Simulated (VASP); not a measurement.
# La3In: the relaxed cell at several levels, part 2 of 3

Aim: relax La3In at several levels and hold each cell against experiment. LASPH is on for some levels and off for others; the table marks which. The start is a cell from a database of measured crystal structures.

VASP 6.6.1, plane waves and PAW; the level of theory is named at each step.

Still holding for the runs below: The k-mesh is coarse for a metal.

So far. Step 2 (Relaxation with LDA): It ends with forces that vanish by symmetry and a pressure of -0.01 GPa. The volume lies -9.9 % from that of the database's start, which holds the thermal and zero-point expansion of its experiment. LDA is known to overbind. The conventional cell has a = 4.911 Å.

## 3. Relaxation with PBEsol

This step: PBEsol; plane waves and PAW (La, In_d) (VASP 6.6.1).

PBEsol restores the gradient expansion of exchange and is tuned for the cells of solids.

INCAR

```
SYSTEM = La3In
PREC = Accurate
ENCUT = 520
EDIFF = 1E-06
NELM = 100
ISMEAR = -1
SIGMA = 0.05
LREAL = .FALSE.
ALGO = Normal
GGA = PS
NBANDS = 29
LORBIT = 11
LWAVE = .FALSE.
LCHARG = .FALSE.
KPAR = 4
IBRION = 2
NSW = 60
ISIF = 3
EDIFFG = -0.01
```

POSCAR

```
La3In
1.0
    5.0854000000      0.0000000000      0.0000000000
    0.0000000000      5.0854000000      0.0000000000
    0.0000000000      0.0000000000      5.0854000000
La In
3 1
Direct
    0.0000000000      0.5000000000      0.5000000000
    0.5000000000      0.0000000000      0.5000000000
    0.5000000000      0.5000000000      0.0000000000
    0.0000000000      0.0000000000      0.0000000000
```

KPOINTS

```
Automatic mesh
0
Gamma
4 4 4
0 0 0
```

Potentials, in the order of the species: La and In_d (PBE family, release 64).

The run is started by

```sh
mpirun -np 4 vasp_std
```

The log of the run:

```text
[banner, memory and clock lines left out]
running    4 mpi-ranks, on    1 nodes
 distrk:  each k-point on    1 cores,    4 groups
 distr:  one band on    1 cores,    1 groups

 POSCAR found type information on POSCAR LaIn
 POSCAR found :  2 types and       4 ions
 [... a notice as in an earlier step ...]

 LDA part: xc-table for (Slater+PW92), standard interpolation
 POSCAR, INCAR and KPOINTS ok, starting setup
 FFT: planning ... GRIDC
 FFT: planning ... GRID_SOFT
 FFT: planning ... GRID
 WAVECAR not read
 entering main loop
       N       E                     dE             d eps       ncg     rms          rms(c)
DAV:   1     0.582203733799E+03    0.58220E+03   -0.16591E+04   580   0.229E+03
DAV:   2     0.127664489863E+03   -0.45454E+03   -0.44301E+03   860   0.458E+02
DAV:   3     0.589607399314E+00   -0.12707E+03   -0.12454E+03   854   0.288E+02
DAV:   4    -0.177606499282E+02   -0.18350E+02   -0.17773E+02  1080   0.108E+02
DAV:   5    -0.200902740196E+02   -0.23296E+01   -0.22321E+01  1144   0.365E+01    0.586E+00
DAV:   6    -0.201932483234E+02   -0.10297E+00   -0.44531E+00   992   0.158E+01    0.250E+00
DAV:   7    -0.202231085014E+02   -0.29860E-01   -0.70685E-01  1152   0.695E+00    0.111E+00
DAV:   8    -0.202222335186E+02    0.87498E-03   -0.10168E-01  1152   0.254E+00    0.333E-01
DAV:   9    -0.202233521942E+02   -0.11187E-02   -0.19021E-02  1160   0.980E-01    0.104E-01
DAV:  10    -0.202239537348E+02   -0.60154E-03   -0.49099E-03  1128   0.487E-01    0.548E-02
DAV:  11    -0.202242125179E+02   -0.25878E-03   -0.19095E-03  1152   0.245E-01    0.222E-02
DAV:  12    -0.202242637809E+02   -0.51263E-04   -0.42531E-04   976   0.118E-01    0.232E-02
DAV:  13    -0.202243085022E+02   -0.44721E-04   -0.46337E-04   936   0.128E-01    0.110E-02
DAV:  14    -0.202243131890E+02   -0.46868E-05   -0.68694E-05   920   0.551E-02    0.394E-03
DAV:  15    -0.202243151961E+02   -0.20071E-05   -0.18803E-05   912   0.257E-02    0.163E-03
DAV:  16    -0.202243159194E+02   -0.72330E-06   -0.57067E-06   856   0.152E-02
   1 F= -.20224316E+02 E0= -.20189735E+02  d E =-.202243E+02
 curvature:   0.00 expect dE= 0.000E+00 dE for cont linesearch  0.000E+00
 trial: gam= 0.00000 g(F)=  0.000E+00 g(S)=  0.177E+00 ort = 0.000E+00 (trialstep = 0.100E+01)
 search vector abs. value=  0.177E+00
 bond charge predicted
       N       E                     dE             d eps       ncg     rms          rms(c)
DAV:   1    -0.224594969315E+02   -0.22352E+01   -0.65688E+01   640   0.776E+01    0.819E+00
DAV:   2    -0.207719613956E+02    0.16875E+01   -0.68291E+00   829   0.358E+01    0.360E+00
DAV:   3    -0.202857531809E+02    0.48621E+00   -0.23776E+00   749   0.140E+01    0.128E+00
DAV:   4    -0.202953491979E+02   -0.95960E-02   -0.23146E-01   991   0.425E+00    0.645E-01
DAV:   5    -0.202969368653E+02   -0.15877E-02   -0.28659E-02  1131   0.143E+00    0.337E-01
DAV:   6    -0.202987105372E+02   -0.17737E-02   -0.90798E-03  1043   0.582E-01    0.117E-01
DAV:   7    -0.202990143537E+02   -0.30382E-03   -0.14736E-03  1030   0.297E-01    0.999E-02
DAV:   8    -0.202994358058E+02   -0.42145E-03   -0.22706E-03  1067   0.304E-01    0.396E-02
DAV:   9    -0.202994477226E+02   -0.11917E-04   -0.34076E-04  1059   0.114E-01    0.205E-02
DAV:  10    -0.202994842632E+02   -0.36541E-04   -0.27818E-04   992   0.998E-02    0.755E-03
DAV:  11    -0.202994898895E+02   -0.56263E-05   -0.67609E-05   982   0.470E-02    0.408E-03
DAV:  12    -0.202994911157E+02   -0.12262E-05   -0.69476E-06   800   0.233E-02    0.151E-03
DAV:  13    -0.202994912333E+02   -0.11759E-06   -0.58197E-07   456   0.109E-02
   2 F= -.20299491E+02 E0= -.20267797E+02  d E =-.751753E-01
 trial-energy change:   -0.075175  1 .order   -0.071081   -0.177286    0.035123
 step:   0.8494(harm=  0.8346)  dis= 0.00000  next Energy=   -20.302121 (dE=-0.778E-01)
 bond charge predicted
       N       E                     dE             d eps       ncg     rms          rms(c)
DAV:   1    -0.203511717171E+02   -0.51681E-01   -0.15460E+00   674   0.124E+01    0.120E+00
DAV:   2    -0.203126619830E+02    0.38510E-01   -0.15320E-01   879   0.577E+00    0.550E-01
DAV:   3    -0.203024034037E+02    0.10259E-01   -0.73918E-02   814   0.260E+00    0.208E-01
DAV:   4    -0.203022748969E+02    0.12851E-03   -0.59486E-03  1022   0.829E-01    0.102E-01
DAV:   5    -0.203021900179E+02    0.84879E-04   -0.69300E-04  1118   0.211E-01    0.551E-02
DAV:   6    -0.203021827883E+02    0.72297E-05   -0.10968E-04  1019   0.802E-02    0.276E-02
DAV:   7    -0.203021867457E+02   -0.39575E-05   -0.73419E-05  1072   0.491E-02    0.110E-02
DAV:   8    -0.203021890668E+02   -0.23211E-05   -0.13289E-05   926   0.266E-02    0.526E-03
DAV:   9    -0.203021900973E+02   -0.10306E-05   -0.10550E-05   822   0.224E-02    0.311E-03
DAV:  10    -0.203021897448E+02    0.35256E-06   -0.84630E-07   431   0.123E-02
   3 F= -.20302190E+02 E0= -.20270186E+02  d E =-.778738E-01
 curvature:  -0.41 expect dE=-0.164E-08 dE for cont linesearch -0.164E-08
 trial: gam=-0.00015 g(F)=  0.200E-65 g(S)=  0.397E-08 ort = 0.265E-04 (trialstep = 0.970E+00)
 search vector abs. value=  0.100E-09
 reached required accuracy - stopping structural energy minimisation
```

Elapsed: 55 s, on 4 MPI ranks of AMD EPYC 7R43, shared host; peak memory 0.95 GiB; 3.6 min of CPU time.

OUTCAR, selected parts (step 3):

```text
The static configuration has the point symmetry O_h .

 Found     10 irreducible k-points:

   NELECT =      46.0000    total number of electrons

 E-fermi :   8.6328

 k-point     1 :       0.0000    0.0000    0.0000
  band No.  band energies     occupation
    ...
     20       7.6981      2.00000
     21       7.6981      2.00000
     22       7.6992      2.00000
     23       7.6992      2.00000
     24       7.6992      2.00000
     25       9.5570      0.00000
     26       9.5570      0.00000
     27       9.5570      0.00000
     28      10.2473      0.00000
     29      10.6890      0.00000

 k-point     2 :       0.2500    0.0000    0.0000
  band No.  band energies     occupation
    ...
     20       7.0750      2.00000
     21       7.8356      2.00000
     22       7.8762      2.00000
     23       7.8762      2.00000
     24       8.3143      1.99658
     25       9.4517      0.00000
     26       9.4648      0.00000
     27       9.4648      0.00000
     28      10.0259      0.00000
     29      10.4375      0.00000

  Total       -0.0003311     -0.0003311     -0.0003311      0.0000000      0.0000000     -0.0000000
  in kB       -0.0043203     -0.0043203     -0.0043203      0.0000000      0.0000000     -0.0000000
  external PRESSURE =      -0.0043203 kB  Pullay stress =       0.0000000 kB

  energy-cutoff  :      520.00
  volume of cell :      122.77
      direct lattice vectors                 reciprocal lattice vectors
     4.970076717 -0.000000000 -0.000000000     0.201204138  0.000000000 -0.000000000
    -0.000000000  4.970076717 -0.000000000     0.000000000  0.201204138 -0.000000000
     0.000000000  0.000000000  4.970076717     0.000000000  0.000000000  0.201204138

 POSITION                                       TOTAL-FORCE (eV/Angst)
 -----------------------------------------------------------------------------------
      0.00000      2.48504      2.48504         0.000000      0.000000      0.000000
      2.48504      0.00000      2.48504         0.000000      0.000000      0.000000
      2.48504      2.48504     -0.00000        -0.000000     -0.000000      0.000000
      0.00000      0.00000      0.00000        -0.000000     -0.000000      0.000000
 -----------------------------------------------------------------------------------
    total drift:                                0.000000     -0.000000     -0.000000

  FREE ENERGIE OF THE ION-ELECTRON SYSTEM (eV)
  ---------------------------------------------------
  free  energy   TOTEN  =       -20.3021897448 eV

  energy  without entropy=      -20.2381829986  energy(sigma->0) =      -20.27018637

 total charge
# of ion       s       p       d       f       tot
--------------------------------------------------
    1        2.079   5.540   0.959   0.101   8.679
    2        2.079   5.540   0.959   0.101   8.679
    3        2.079   5.540   0.959   0.101   8.679
    4        0.900   0.752   9.820   0.000  11.472
--------------------------------------------------
tot          7.138  17.373  12.698   0.302  37.510

[... 8 parts as in an earlier step ...]

[... 5 further parts left out ...]
```

CONTCAR:

```
La3In
   1.00000000000000
     4.9700767166940008   -0.0000000000000000   -0.0000000000000000
    -0.0000000000000000    4.9700767166940008   -0.0000000000000000
     0.0000000000000000    0.0000000000000000    4.9700767166940008
  La              In
     3     1
Direct
     0.0000000000000000    0.5000000000000000    0.5000000000000000
     0.5000000000000000    0.0000000000000000    0.5000000000000000
     0.5000000000000000    0.5000000000000000    0.0000000000000000
     0.0000000000000000    0.0000000000000000    0.0000000000000000
```

The PAW data sets were made with PBE, which is usual practice but a small mismatch for other functionals.

The steps of the relaxation:

| step | energy less that of the first step (eV) | largest force (eV/Å) | pressure (GPa) | volume (Å³) |
| --- | --- | --- | --- | --- |
| 1 | 0.0000 | 0.0000 | -2.70 | 131.52 |
| 2 | -0.0752 | 0.0000 | 0.58 | 121.26 |
| 3 | -0.0779 | 0.0000 | 0.00 | 122.77 |

```csv
"conventional cell, symmetrised",before,after,change
a (Å),5.085,4.970,-2.3 %
b (Å),5.085,4.970,-2.3 %
c (Å),5.085,4.970,-2.3 %
volume (Å³/atom),32.88,30.69,-6.7 %
```

Final coordinates:

```cif
data_structure
_symmetry_space_group_name_H-M 'P 1'
_symmetry_Int_Tables_number 1
_cell_length_a 4.9701
_cell_length_b 4.9701
_cell_length_c 4.9701
_cell_angle_alpha 90.000
_cell_angle_beta 90.000
_cell_angle_gamma 90.000
_cell_volume 122.77
loop_
_atom_site_label
_atom_site_type_symbol
_atom_site_fract_x
_atom_site_fract_y
_atom_site_fract_z
_atom_site_occupancy
La1 La 0.00000 0.50000 0.50000 1
La2 La 0.50000 0.00000 0.50000 1
La3 La 0.50000 0.50000 0.00000 1
In4 In 0.00000 0.00000 0.00000 1
```

This step gave:

```
free energy (TOTEN)             : -20.30 eV
energy at zero smearing         : -20.27 eV
Fermi energy                    : 8.633 eV
pressure                        : -4.32e-4 GPa
SCF cycles over all ionic steps : 39
```

It ends at 30.69 Å³/atom, -6.7 % from the start, with 0.00 GPa left. The conventional cell has a = 4.970 Å.

## 4. Relaxation with r2SCAN

This step: r2SCAN; plane waves and PAW (La, In_d) (VASP 6.6.1).

r2SCAN adds the kinetic-energy density, costs more than a GGA and is run with LASPH.

INCAR: that of step 3 with these lines changed.

```diff
@@ -9,3 +9,4 @@
 ALGO = Normal
-GGA = PS
+METAGGA = R2SCAN
+LASPH = .TRUE.
 NBANDS = 29
```

POSCAR is that of step 3.

KPOINTS is that of step 3.

The run is started by

```sh
mpirun -np 4 vasp_std
```

The log of the run:

```text
[banner, memory and clock lines left out]
running    4 mpi-ranks, on    1 nodes
[...]
[... a notice as in an earlier step ...]

 LDA part: xc-table for (None), standard interpolation
 POSCAR, INCAR and KPOINTS ok, starting setup
[...]
entering main loop
       N       E                     dE             d eps       ncg     rms          rms(c)
DAV:   1     0.500781349892E+03    0.50078E+03   -0.16995E+04   580   0.234E+03
DAV:   2     0.132727459034E+02   -0.48751E+03   -0.47593E+03   892   0.486E+02
DAV:   3    -0.108325685418E+03   -0.12160E+03   -0.11924E+03   883   0.303E+02
DAV:   4    -0.123684966374E+03   -0.15359E+02   -0.14886E+02  1088   0.104E+02
[...]
DAV:  12    -0.113308695946E+03   -0.44310E-05   -0.41487E-05  1144   0.537E-02    0.726E-03
DAV:  13    -0.113308696192E+03   -0.24642E-06   -0.11168E-05   888   0.245E-02    0.353E-03
DAV:  14    -0.113308695514E+03    0.67775E-06   -0.12044E-06   592   0.136E-02
   1 F= -.11330870E+03 E0= -.11327592E+03  d E =-.113309E+03
[...]
DAV:   9    -0.113309825655E+03   -0.26201E-05   -0.40937E-06   787   0.158E-02    0.141E-03
DAV:  10    -0.113309826291E+03   -0.63581E-06   -0.43436E-07   440   0.950E-03
   2 F= -.11330983E+03 E0= -.11327757E+03  d E =-.113078E-02
 trial-energy change:   -0.001131  1 .order   -0.001093   -0.002727    0.000541
 step:   0.8436(harm=  0.8343)  dis= 0.00000  next Energy=  -113.309868 (dE=-0.117E-02)
[...]
N       E                     dE             d eps       ncg     rms          rms(c)
DAV:   1    -0.113310487217E+03   -0.66156E-03   -0.23735E-02   670   0.152E+00    0.147E-01
DAV:   2    -0.113310020426E+03    0.46679E-03   -0.21783E-03   915   0.652E-01    0.686E-02
DAV:   3    -0.113309877095E+03    0.14333E-03   -0.88240E-04   827   0.282E-01    0.351E-02
DAV:   4    -0.113309874158E+03    0.29365E-05   -0.51800E-05  1019   0.793E-02    0.185E-02
DAV:   5    -0.113309868814E+03    0.53446E-05   -0.95477E-06   883   0.238E-02    0.611E-03
DAV:   6    -0.113309866417E+03    0.23966E-05   -0.10557E-06   440   0.156E-02    0.141E-03
DAV:   7    -0.113309865853E+03    0.56423E-06   -0.55856E-07   425   0.150E-02
   3 F= -.11330987E+03 E0= -.11327753E+03  d E =-.117034E-02
[...]
reached required accuracy - stopping structural energy minimisation
```

Elapsed: 2.7 min, on 4 MPI ranks; peak memory 0.96 GiB; 11 min of CPU time.

OUTCAR, selected parts (step 4):

```text
  Total        0.0032485      0.0032485      0.0032485      0.0000000      0.0000000     -0.0000000
  in kB        0.0399076      0.0399076      0.0399076      0.0000000      0.0000000     -0.0000000
  external PRESSURE =       0.0399076 kB  Pullay stress =       0.0000000 kB

 POSITION                                       TOTAL-FORCE (eV/Angst)
 -----------------------------------------------------------------------------------
     -0.00000      2.53560      2.53560         0.000000      0.000000      0.000000
      2.53560     -0.00000      2.53560        -0.000000     -0.000000      0.000000
      2.53560      2.53560      0.00000        -0.000000     -0.000000      0.000000
      0.00000      0.00000      0.00000         0.000000      0.000000      0.000000
 -----------------------------------------------------------------------------------
    total drift:                                0.000000      0.000000     -0.000000

  FREE ENERGIE OF THE ION-ELECTRON SYSTEM (eV)
  ---------------------------------------------------
  free  energy   TOTEN  =      -113.3098658530 eV

  energy  without entropy=     -113.2451955916  energy(sigma->0) =     -113.27753072

[... 2 parts as in an earlier step ...]

[... 2 further parts left out ...]
[key lines of the parts left out:]
E-fermi :   8.2717
```

Relaxation path:

| step | energy less that of the first step (eV) | largest force (eV/Å) | pressure (GPa) | volume (Å³) |
| --- | --- | --- | --- | --- |
| 1 | 0.0000 | 0.0000 | -0.33 | 131.52 |
| 2 | -0.0011 | 0.0000 | 0.07 | 130.21 |
| 3 | -0.0012 | 0.0000 | 0.00 | 130.42 |

```csv
"conventional cell, symmetrised",before,after,change
a (Å),5.085,5.071,-0.3 %
b (Å),5.085,5.071,-0.3 %
c (Å),5.085,5.071,-0.3 %
volume (Å³/atom),32.88,32.60,-0.8 %
```

The relaxed structure:

```xyz
4
Lattice="5.0712 0.0000 0.0000 0.0000 5.0712 0.0000 0.0000 0.0000 5.0712" Properties=species:S:1:pos:R:3 pbc="T T T"
La    0.0000    2.5356    2.5356
La    2.5356    0.0000    2.5356
La    2.5356    2.5356    0.0000
In    0.0000    0.0000    0.0000
```

It ends at 32.60 Å³/atom, -0.8 % from the start, with 0.00 GPa left. The conventional cell has a = 5.071 Å.

## 5. Relaxation with r2SCAN + rVV10

This step: r2SCAN with rVV10; plane waves and PAW (La, In_d) (VASP 6.6.1).

LUSE_VDW switches on a nonlocal correlation term for dispersion.

INCAR: that of step 4 with these lines changed.

```diff
@@ -10,2 +10,6 @@
 METAGGA = R2SCAN
+LUSE_VDW = .TRUE.
+IVDW_NL = 2
+BPARAM = 11.95
+CPARAM = 0.0093
 LASPH = .TRUE.
```

POSCAR is that of step 4.

KPOINTS is that of step 4.

The run is started by

```sh
mpirun -np 4 vasp_std
```

The log of the run:

```text
[banner, memory and clock lines left out]
running    4 mpi-ranks, on    1 nodes
[...]
|                                                                             |
|               ----> ADVICE to this user running VASP <----                  |
|                                                                             |
|     You have switched on vdW-DFT.                                           |
|     This routine was written and supplied by Jiri Klimes. We recommend      |
|     that you carefully read and cite the following publications:            |
|       J. Klimes, D.R. Bowler, A. Michelides                                 |
|          J. Phys.: Cond Matt. 22 022201 (2010)                              |
|       J. Klimes, D.R. Bowler, A. Michelides                                 |
|          Phys. Rev. B. 83, 195131 (2011)                                    |
|     and references therein.                                                 |
|                                                                             |

[...]
DAV:  11    -0.112398051193E+03    0.12668E-04   -0.86090E-07   453   0.160E-02    0.130E-03
Total rVV10 correction in eV:      0.9062916    48.4247330
Total rVV10 correction in eV:      0.9062916    48.4247330
Total rVV10 correction in eV:      0.9062916    48.4247330
Total rVV10 correction in eV:      0.9062916    48.4247330
DAV:  12    -0.112398054959E+03   -0.37656E-05   -0.28662E-07   365   0.820E-03    0.468E-04
Total rVV10 correction in eV:      0.9062932    48.4247332
Total rVV10 correction in eV:      0.9062932    48.4247332
Total rVV10 correction in eV:      0.9062932    48.4247332
Total rVV10 correction in eV:      0.9062932    48.4247332
DAV:  13    -0.112398055952E+03   -0.99319E-06   -0.18044E-07   360   0.923E-03
Total rVV10 correction in eV:      0.9062931    48.4247332
Total rVV10 correction in eV:      0.9062931    48.4247332
Total rVV10 correction in eV:      0.9062931    48.4247332
Total rVV10 correction in eV:      0.9062931    48.4247332
Total rVV10 correction in eV:      0.9062895    48.4247329
Total rVV10 correction in eV:      0.9062895    48.4247329
Total rVV10 correction in eV:      0.9062895    48.4247329
Total rVV10 correction in eV:      0.9062895    48.4247329
   3 F= -.11239806E+03 E0= -.11236643E+03  d E =-.102327E-01
[...]
reached required accuracy - stopping structural energy minimisation
```

The job ended after 7.9 min (4 MPI ranks; peak memory 1.9 GiB).

Parts of OUTCAR (step 5):

```text
  Total       -0.0022790     -0.0022790     -0.0022790     -0.0000000     -0.0000000     -0.0000000
  in kB       -0.0284598     -0.0284598     -0.0284598     -0.0000000     -0.0000000     -0.0000000
  external PRESSURE =      -0.0284598 kB  Pullay stress =       0.0000000 kB

 POSITION                                       TOTAL-FORCE (eV/Angst)
 -----------------------------------------------------------------------------------
     -0.00000      2.52182      2.52182         0.000000      0.000000      0.000000
      2.52182     -0.00000      2.52182        -0.000000      0.000000      0.000000
      2.52182      2.52182      0.00000        -0.000000     -0.000000      0.000000
      0.00000      0.00000      0.00000        -0.000000     -0.000000      0.000000
 -----------------------------------------------------------------------------------
    total drift:                               -0.000000      0.000000     -0.000000

  FREE ENERGIE OF THE ION-ELECTRON SYSTEM (eV)
  ---------------------------------------------------
  free  energy   TOTEN  =      -112.3980559517 eV

  energy  without entropy=     -112.3347940651  energy(sigma->0) =     -112.36642501

[... 2 parts as in an earlier step ...]

[... 2 further parts left out ...]
[key lines of the parts left out:]
E-fermi :   8.4133
```

Relaxation path:

```
step  energy less that of the first step (eV)  largest force (eV/Å)  pressure (GPa)  volume (Å³)
   1                                   0.0000                0.0000           -1.00       131.52
   2                                  -0.0098                0.0000            0.22       127.64
   3                                  -0.0102                0.0000            0.00       128.30
```

```csv
"conventional cell, symmetrised",before,after,change
a (Å),5.085,5.044,-0.8 %
b (Å),5.085,5.044,-0.8 %
c (Å),5.085,5.044,-0.8 %
volume (Å³/atom),32.88,32.08,-2.4 %
```

Final coordinates:

```cif
data_structure
_symmetry_space_group_name_H-M 'P 1'
_symmetry_Int_Tables_number 1
_cell_length_a 5.0436
_cell_length_b 5.0436
_cell_length_c 5.0436
_cell_angle_alpha 90.000
_cell_angle_beta 90.000
_cell_angle_gamma 90.000
_cell_volume 128.30
loop_
_atom_site_label
_atom_site_type_symbol
_atom_site_fract_x
_atom_site_fract_y
_atom_site_fract_z
_atom_site_occupancy
La1 La 0.00000 0.50000 0.50000 1
La2 La 0.50000 0.00000 0.50000 1
La3 La 0.50000 0.50000 0.00000 1
In4 In 0.00000 0.00000 0.00000 1
```

It ends at 32.08 Å³/atom, -2.4 % from the start, with 0.00 GPa left. The conventional cell has a = 5.044 Å. Against plain r2SCAN, the dispersion term moves a by -0.5 %.

(Continued in part 3 of 3.)

[Lines on the potential files, build, host, timing and source positions are cut from VASP's logs without a mark.]

[Logs are printed without paths, hosts, clocks, repeated set-up lines and the standing remarks that a program may print on its own settings, such as how far it seeks lower states.]

[Hosts, paths, dates, database ids (printed as entryN), source tags and the programs' standing remarks are cut or masked in the printed files.]

[A measured line is paired with the nearest computed mode of its activity, which favours agreement.]

[In band tables of VASP the shares of atoms and orbitals are scaled to a sum of 1 inside the atoms' spheres.]
